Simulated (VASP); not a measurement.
# SrTl (Pmmm) in VASP: a series of runs

SrTl is run at these levels: PBEsol; tasks: single point.

All numbers are computed with VASP 6.6.1; they aren't measurements. Logs are shortened: lines on timing, memory, paths and dates and some standing lists are left out, and cuts for length are marked.

**1. The cell of the first run**

It takes space group Pmmm (No. 47, orthorhombic). The conventional cell has a = 3.951 Å, b = 4.032 Å, c = 4.113 Å, α = 90.00°, β = 90.00°, γ = 90.00°. Within 4.6 Å of Sr (site symmetry mmm) lie 8 Tl at 3.49 Å and 6 Sr at 3.95 to 4.11 Å. Tl (site symmetry mmm) has 8 Sr at 3.49 Å and 6 Tl at 3.95 to 4.11 Å within 4.6 Å.

**2. Single point, PBEsol (strain -0.0200 x Voigt [1, -1, 0, 0, 0, 0])**

File INCAR:

```
PREC     = Accurate       # precision mode
ENCUT    = 520            # plane-wave cutoff, eV
EDIFF    = 1E-6           # SCF threshold, eV
ISMEAR   = 0              # smearing method
SIGMA    = 0.15           # smearing width, eV
LREAL    = False          # projectors in reciprocal space
LASPH    = True           # aspherical terms in the spheres
NELM     = 100            # most SCF steps
ALGO     = Fast           # electronic algorithm
ISIF     = 2              # what is computed and relaxed
LWAVE    = False          # write WAVECAR
LCHARG   = False          # write CHGCAR
GGA      = PS             # functional
NBANDS   = 18             # bands
```

File KPOINTS:

```
regular mesh
0
Gamma
  12 12 12
```

File POSCAR:

```
SrTl
1.0
    3.9513600000      0.0000000000      0.0000000000
    0.0000000000      4.1126400000      0.0000000000
    0.0000000000      0.0000000000      4.0320000000
Sr Tl
1 1
Direct
    0.0000000000      0.0000000000      0.0000000000
    0.5000000000      0.5000000000      0.5000000000
```

Potentials or basis: VASP PAW PBE potentials, release 64 (Sr_sv, Tl_d).

The run is started by

```bash
$ cat potpaw_PBE.64/Sr_sv/POTCAR potpaw_PBE.64/Tl_d/POTCAR > POTCAR
$ mpirun -np 1 vasp_std > vasp.out
```

OUTCAR:

```text
PREC = Accurate
   ENCUT = 520
   EDIFF = 1E-6
   ISMEAR = 0
   LREAL = False
   LASPH = True
   NELM = 100
   ISIF = 2
   GGA = PS

 ion  position               nearest neighbor table
   1  0.000  0.000  0.000-   2 3.49   2 3.49   2 3.49   2 3.49   2 3.49   2 3.49   2 3.49   2 3.49

   2  0.500  0.500  0.500-   1 3.49   1 3.49   1 3.49   1 3.49   1 3.49   1 3.49   1 3.49   1 3.49

  LATTYP: Found a simple orthorhombic cell.
 ALAT       =     3.9513600000
 B/A-ratio  =     1.0204081633
 C/A-ratio  =     1.0408163265

  Lattice vectors:

 A1 = (  -3.9513600000,   0.0000000000,   0.0000000000)
 A2 = (   0.0000000000,   0.0000000000,   4.0320000000)
 A3 = (   0.0000000000,   4.1126400000,   0.0000000000)

Analysis of symmetry for initial positions (statically):
=====================================================================
 Subroutine PRICEL returns:
 Original cell was already a primitive cell.

 Routine SETGRP: Setting up the symmetry group for a
 simple orthorhombic supercell.

 Subroutine GETGRP returns: Found  8 space group operations
 (whereof  8 operations were pure point group operations)
 out of a pool of  8 trial point group operations.

The static configuration has the point symmetry D_2h.

Analysis of symmetry for dynamics (positions and initial velocities):
=====================================================================
 Subroutine PRICEL returns:
 Original cell was already a primitive cell.

 Routine SETGRP: Setting up the symmetry group for a
 simple orthorhombic supercell.

 Subroutine GETGRP returns: Found  8 space group operations
 (whereof  8 operations were pure point group operations)
 out of a pool of  8 trial point group operations.

The dynamic configuration has the point symmetry D_2h.

 Subroutine INISYM returns: Found  8 space group operations
 (whereof  8 operations are pure point group operations),
 and found     1 'primitive' translations

----------------------------------------------------------------------------------------

                                     Primitive cell

  volume of cell :      65.5221

  direct lattice vectors                    reciprocal lattice vectors
     3.951360000  0.000000000  0.000000000     0.253077421  0.000000000  0.000000000
     0.000000000  4.112640000  0.000000000     0.000000000  0.243152817  0.000000000
     0.000000000  0.000000000  4.032000000     0.000000000  0.000000000  0.248015873

  length of vectors
     3.951360000  4.112640000  4.032000000     0.253077421  0.243152817  0.248015873

  position of ions in fractional coordinates (direct lattice)
     0.000000000  0.000000000  0.000000000
     0.500000000  0.500000000  0.500000000

  ion indices of the primitive-cell ions
   primitive index   ion index
                 1           1
                 2           2

----------------------------------------------------------------------------------------

 KPOINTS: regular mesh

Automatic generation of k-mesh.
 Grid dimensions read from file:
 generate k-points for:   12   12   12

 Generating k-lattice:

  Cartesian coordinates                     Fractional coordinates (reciprocal lattice)
     0.021089785  0.000000000  0.000000000     0.083333333  0.000000000  0.000000000
     0.000000000  0.020262735  0.000000000     0.000000000  0.083333333  0.000000000
     0.000000000  0.000000000  0.020667989     0.000000000  0.000000000  0.083333333

  Length of vectors
     0.021089785  0.020262735  0.020667989

  Shift w.r.t. Gamma in fractional coordinates (k-lattice)
     0.000000000  0.000000000  0.000000000

 Subroutine IBZKPT returns following result:
 ===========================================

 Found    343 irreducible k-points:

 Following reciprocal coordinates:
            Coordinates               Weight
  0.000000  0.000000  0.000000      1.000000
  0.083333  0.000000  0.000000      2.000000
  0.166667  0.000000  0.000000      2.000000
  0.250000  0.000000  0.000000      2.000000
  0.333333  0.000000  0.000000      2.000000
  0.416667  0.000000  0.000000      2.000000
[... 16 lines left out ...]
  0.083333  0.250000  0.000000      4.000000
  0.166667  0.250000  0.000000      4.000000
 [... further k-points ...]
   k-points           NKPTS =    343   k-points in BZ     NKDIM =    343   number of bands    NBANDS=     18
   number of dos      NEDOS =    301   number of ions     NIONS =      2
   total plane-waves  NPLWV =  28800
   dimension x,y,z NGX =    30 NGY =   32 NGZ =   30
   dimension x,y,z NGXF=    60 NGYF=   64 NGZF=   60
   ions per type =               1   1
   NGX,Y,Z   is equivalent  to a cutoff of  12.62, 12.94, 12.37 a.u.
   NGXF,Y,Z  is equivalent  to a cutoff of  25.24, 25.87, 24.74 a.u.
 SYSTEM =  unknown system
   PREC   = accura    normal or accurate (medium, high low for compatibility)
   ISTART =      0    job   : 0-new  1-cont  2-samecut
   ICHARG =      2    charge: 1-file 2-atom 10-const
   ISPIN  =      1    spin polarized calculation?
   LNONCOLLINEAR =      F non collinear calculations
   LSORBIT =      F    spin-orbit coupling
   LASPH  =      T    aspherical Exc in radial PAW
   ENCUT  =  520.0 eV  38.22 Ry    6.18 a.u.   7.35  7.65  7.50*2*pi/ulx,y,z
   NELM   =    100;   NELMIN=  2; NELMDL= -5     # of ELM steps
   EDIFF  = 0.1E-05   stopping-criterion for ELM
   LREAL  =      F    real-space projection
   EDIFFG = 0.1E-04   stopping-criterion for IOM
   NSW    =      0    number of steps for IOM
   IBRION =     -1    ionic relax: 0-MD 1-quasi-New 2-CG
   NFREE  =      0    steps in history (QN), initial steepest desc. (CG)
   ISIF   =      2    stress and relaxation
   ISYM   =      2    0-nonsym 1-usesym 2-fastsym
   POTIM  = 0.5000    time-step for ionic-motion
   TEBEG  =    0.0;   TEEND  =   0.0 temperature during run
   PSTRESS=    0.0 pullay stress
   NELECT =      23.0000    total number of electrons
   NUPDOWN=      -1.0000    fix difference up-down
   EMIN   =  10.00;   EMAX   =-10.00  energy-range for DOS
   EFERMI =   0.00;   METHOD = LEGACY
   ISMEAR =     0;   SIGMA  =   0.15  broadening in eV -4-tet -1-fermi 0-gaus
   EFERMI_NEDOS =   21; number of points for ismear=-14 and -15
   IALGO  =     68    algorithm
   IMIX   =      4    mixing-type and parameters
     AMIX     =   0.40;   BMIX     =  1.00
     AMIX_MAG =   1.60;   BMIX_MAG =  1.00
  volume/ion in A,a.u.               =      32.76       221.08
  Fermi-wavevector in a.u.,A,eV,Ry     =   1.154839  2.182330 18.145457  1.333653
  Thomas-Fermi vector in A             =   2.291472
   LORBIT       =      0    0 simple, 1 ext, 2 COOP (PROOUT), +10 PAW based schemes
   GGA     = PS    functional components
   LHFCALC =     F    Hartree Fock is set to
   AEXX    =    0.0000 exact exchange contribution
   IVDW    =     0    specifies the selected vdW correction
   LEPSILON=     F    determine dielectric tensor
   LRPA    =     F    only Hartree local field effects (RPA)
 non-spin polarized calculation
 RMM-DIIS sequential band-by-band and
 Gauss-broadening in eV      SIGMA  =   0.15
  energy-cutoff  :      520.00
  volume of cell :       65.52
 maximum number of plane-waves:      1788
 NGX is ok and might be reduce to    30
   NGX = 15   NGY = 15   NGZ = 15

 number of electron      23.0000001 magnetization

 Free energy of the ion-electron system (eV)
  ---------------------------------------------------
  ext. energy  EPLUGINS =         0.00000000
  ---------------------------------------------------
  free energy    TOTEN  =        -5.41341352 eV

  energy without entropy =       -5.39717926  energy(sigma->0) =       -5.40529639

 E-fermi :   4.3186     XC(G=0):  -9.4532

 val. band max:        4.3164704890   @ k =   0.1667   0.2500   0.5000
 cond. band min:       4.3213985912   @ k =   0.0833   0.1667   0.1667
 fundamental gap:      0.0049281023
 Fermi energy:         4.3186042244

 k-point     1 :       0.0000    0.0000    0.0000
  band No.  band energies     occupation
      1     -31.3971      2.00000
      2     -13.3797      2.00000
      3     -13.3667      2.00000
      4     -13.3533      2.00000
      5      -7.1147      2.00000
      6      -7.0937      2.00000
[... 10 lines left out ...]
     17       9.3090      0.00000
     18       9.4321      0.00000

 k-point     2 :       0.0833    0.0000    0.0000
  band No.  band energies     occupation
      1     -31.3961      2.00000
      2     -13.3785      2.00000
      3     -13.3723      2.00000
      4     -13.3655      2.00000
      5      -7.1036      2.00000
      6      -7.0910      2.00000
[... 10 lines left out ...]
     17       9.4591      0.00000
     18       9.5653      0.00000

 k-point     3 :       0.1667    0.0000    0.0000
  band No.  band energies     occupation
      1     -31.3934      2.00000
      2     -13.4237      2.00000
      3     -13.3752      2.00000
      4     -13.3622      2.00000
      5      -7.0913      2.00000
      6      -7.0657      2.00000
[... 10 lines left out ...]
     17       9.9669      0.00000
     18      10.0644      0.00000

 k-point     4 :       0.2500    0.0000    0.0000
  band No.  band energies     occupation
      1     -31.3898      2.00000
      2     -13.4925      2.00000
      3     -13.3706      2.00000
      4     -13.3576      2.00000
      5      -7.0856      2.00000
      6      -7.0202      2.00000
[... 375 lines left out ...]
      4     -13.3485      2.00000
      5      -7.1060      2.00000
      6      -7.0259      2.00000
[... 10 lines left out ...]
     17      10.6046      0.00000
     18      10.7942      0.00000

 k-point    23 :       0.0833    0.2500    0.0000
  band No.  band energies     occupation
      1     -31.3917      2.00000
      2     -13.4796      2.00000
      3     -13.3660      2.00000
      4     -13.3603      2.00000
      5      -7.0965      2.00000
      6      -7.0223      2.00000
[... 10 lines left out ...]
     17       9.9410      0.00000
     18      10.8328      0.00000

 k-point    24 :       0.1667    0.2500    0.0000
  band No.  band energies     occupation
      1     -31.3890      2.00000
      2     -13.4736      2.00000
      3     -13.4130      2.00000
      4     -13.3558      2.00000
      5      -7.0750      2.00000
      6      -7.0085      2.00000
[... 10 lines left out ...]
     17       9.2159      0.00000
     18      11.1806      0.00000

 [... further k-points ...]

------------------------ aborting loop because EDIFF is reached ----------------------------------------

  FORCE on cell =-STRESS in cart. coord.  units (eV):
  Direction    XX          YY          ZZ          XY          YZ          ZX
  --------------------------------------------------------------------------------------
  -------------------------------------------------------------------------------------
  Total        0.0258563     -0.2183767     -0.1424560      0.0000000      0.0000000     -0.0000000
  in kB        0.6322508     -5.3398490     -3.4834021      0.0000000      0.0000000     -0.0000000
  external PRESSURE =      -2.7303334 kB  Pullay stress =       0.0000000 kB

 VOLUME and BASIS-vectors are now :
 -----------------------------------------------------------------------------
  energy-cutoff  :      520.00
  volume of cell :       65.52
      direct lattice vectors                 reciprocal lattice vectors
     3.951360000  0.000000000  0.000000000     0.253077421  0.000000000  0.000000000
     0.000000000  4.112640000  0.000000000     0.000000000  0.243152817  0.000000000
     0.000000000  0.000000000  4.032000000     0.000000000  0.000000000  0.248015873

 POSITION                                       TOTAL-FORCE (eV/Angst)
 -----------------------------------------------------------------------------------
      0.00000      0.00000      0.00000         0.000000      0.000000      0.000000
      1.97568      2.05632      2.01600         0.000000      0.000000      0.000000
 -----------------------------------------------------------------------------------
    total drift:                                0.000000      0.000000      0.000000

  FREE ENERGIE OF THE ION-ELECTRON SYSTEM (eV)
  ---------------------------------------------------
  free  energy   TOTEN  =        -5.4134135194 eV

  energy  without entropy=       -5.3971792649  energy(sigma->0) =       -5.40529639
```

Run time: 2.2 min. Hardware: 1 thread of Intel Xeon 6975P-C (Granite Rapids), shared host; peak memory 0.51 GiB.

Results:

| Property | Result |
| --- | --- |
| Free energy | -5.4134 eV |
| Pressure | -0.3 GPa |
| Band gap on the k mesh | zero (an odd number of electrons rules out a gap without spin polarisation) |

Levels at points of the mesh, in eV from the Fermi level:
| k point | band 9 | band 10 | band 11 | band 12 | band 13 | band 14 |
| --- | --- | --- | --- | --- | --- | --- |
| (0.00, 0.00, 0.00) | -11.29 | -7.91 | 1.19 | 1.24 | 2.58 | 2.88 |
| (0.50, 0.00, 0.00) | -11.25 | -6.28 | -2.96 | 1.38 | 1.64 | 1.65 |
| (0.00, 0.50, 0.00) | -11.28 | -6.48 | -3.03 | 1.55 | 1.58 | 1.86 |
| (0.50, 0.50, 0.00) | -11.17 | -5.97 | -0.91 | -0.74 | 0.95 | 3.64 |
| (0.00, 0.00, 0.50) | -11.26 | -6.39 | -3.00 | 1.34 | 1.59 | 1.89 |
| (0.50, 0.00, 0.50) | -11.16 | -5.87 | -0.83 | -0.74 | 1.04 | 3.53 |
| (0.00, 0.50, 0.50) | -11.18 | -6.08 | -0.92 | -0.83 | 0.85 | 3.84 |
| (0.50, 0.50, 0.50) | -11.16 | -4.69 | -1.47 | -1.45 | -1.44 | 4.33 |

Caveat: the cell differs from its parent crystal (strain -0.0200 x Voigt [1, -1, 0, 0, 0, 0]); the PAW data sets were made with another functional, which shifts forces and pressure a little; spin-orbit coupling is left out, which moves the levels of the heavy elements.

**3. Single point, PBEsol (strain +0.0175 x Voigt [1, -1, 0, 0, 0, 0])**

File INCAR:

```
SYSTEM = SrTl
PREC = Accurate
ENCUT = 520
EDIFF = 1E-7
ISMEAR = 0
SIGMA = 0.15
LREAL = .False.
LASPH = .True.
NELM = 100
ALGO = Fast
ISIF = 2
LWAVE = .False.
LCHARG = .False.
GGA = PS
NBANDS = 18
```

File KPOINTS:

```
Automatic mesh
0
Gamma
  12 12 12
  0 0 0
```

File POSCAR:

```
SrTl
1.0
    4.1025600000      0.0000000000      0.0000000000
    0.0000000000      3.9614400000      0.0000000000
    0.0000000000      0.0000000000      4.0320000000
Sr Tl
1 1
Direct
    0.0000000000      0.0000000000      0.0000000000
    0.5000000000      0.5000000000      0.5000000000
```

Potentials or basis: VASP PAW PBE potentials, release 64 (Sr_sv, Tl_d).

The run is started by

```bash
$ cat potpaw_PBE.64/Sr_sv/POTCAR potpaw_PBE.64/Tl_d/POTCAR > POTCAR
$ mpirun -np 1 vasp_std > vasp.out
```

Run time: 2.7 min. Hardware: 1 thread of Intel Xeon 6975P-C (Granite Rapids), shared host; peak memory 0.51 GiB.

It converged, with:

| Quantity | Value |
| --- | --- |
| Free energy | -5.4140 eV |
| Pressure | -0.3 GPa |
| Band gap on the k mesh | zero (an odd number of electrons rules out a gap without spin polarisation) |

Stress tensor (GPa, compression positive):
```
-0.50  0.00  0.00
 0.00  0.02  0.00
 0.00  0.00 -0.33
```

Levels at points of the mesh, in eV from the Fermi level:
| k point | band 8 | band 9 | band 10 | band 11 | band 12 | band 13 | band 14 | band 15 |
| --- | --- | --- | --- | --- | --- | --- | --- | --- |
| (0.00, 0.00, 0.00) | -11.30 | -11.30 | -7.91 | 1.20 | 1.24 | 2.61 | 2.88 | 3.17 |
| (0.50, 0.00, 0.00) | -11.29 | -11.28 | -6.47 | -3.03 | 1.55 | 1.58 | 1.83 | 5.16 |
| (0.00, 0.50, 0.00) | -11.30 | -11.25 | -6.29 | -2.97 | 1.41 | 1.64 | 1.64 | 5.01 |
| (0.50, 0.50, 0.00) | -11.34 | -11.17 | -5.97 | -0.90 | -0.75 | 0.95 | 3.65 | 3.80 |
| (0.00, 0.00, 0.50) | -11.29 | -11.26 | -6.39 | -3.00 | 1.38 | 1.59 | 1.86 | 5.09 |
| (0.50, 0.00, 0.50) | -11.35 | -11.18 | -6.06 | -0.91 | -0.83 | 0.86 | 3.83 | 3.90 |
| (0.00, 0.50, 0.50) | -11.33 | -11.17 | -5.89 | -0.83 | -0.75 | 1.03 | 3.55 | 3.63 |
| (0.50, 0.50, 0.50) | -11.18 | -11.16 | -4.69 | -1.47 | -1.45 | -1.44 | 4.33 | 4.36 |

Caveat: the cell differs from its parent crystal (strain +0.0175 x Voigt [1, -1, 0, 0, 0, 0]); the PAW data sets were made with another functional, which shifts forces and pressure a little; spin-orbit coupling is left out, which moves the levels of the heavy elements.
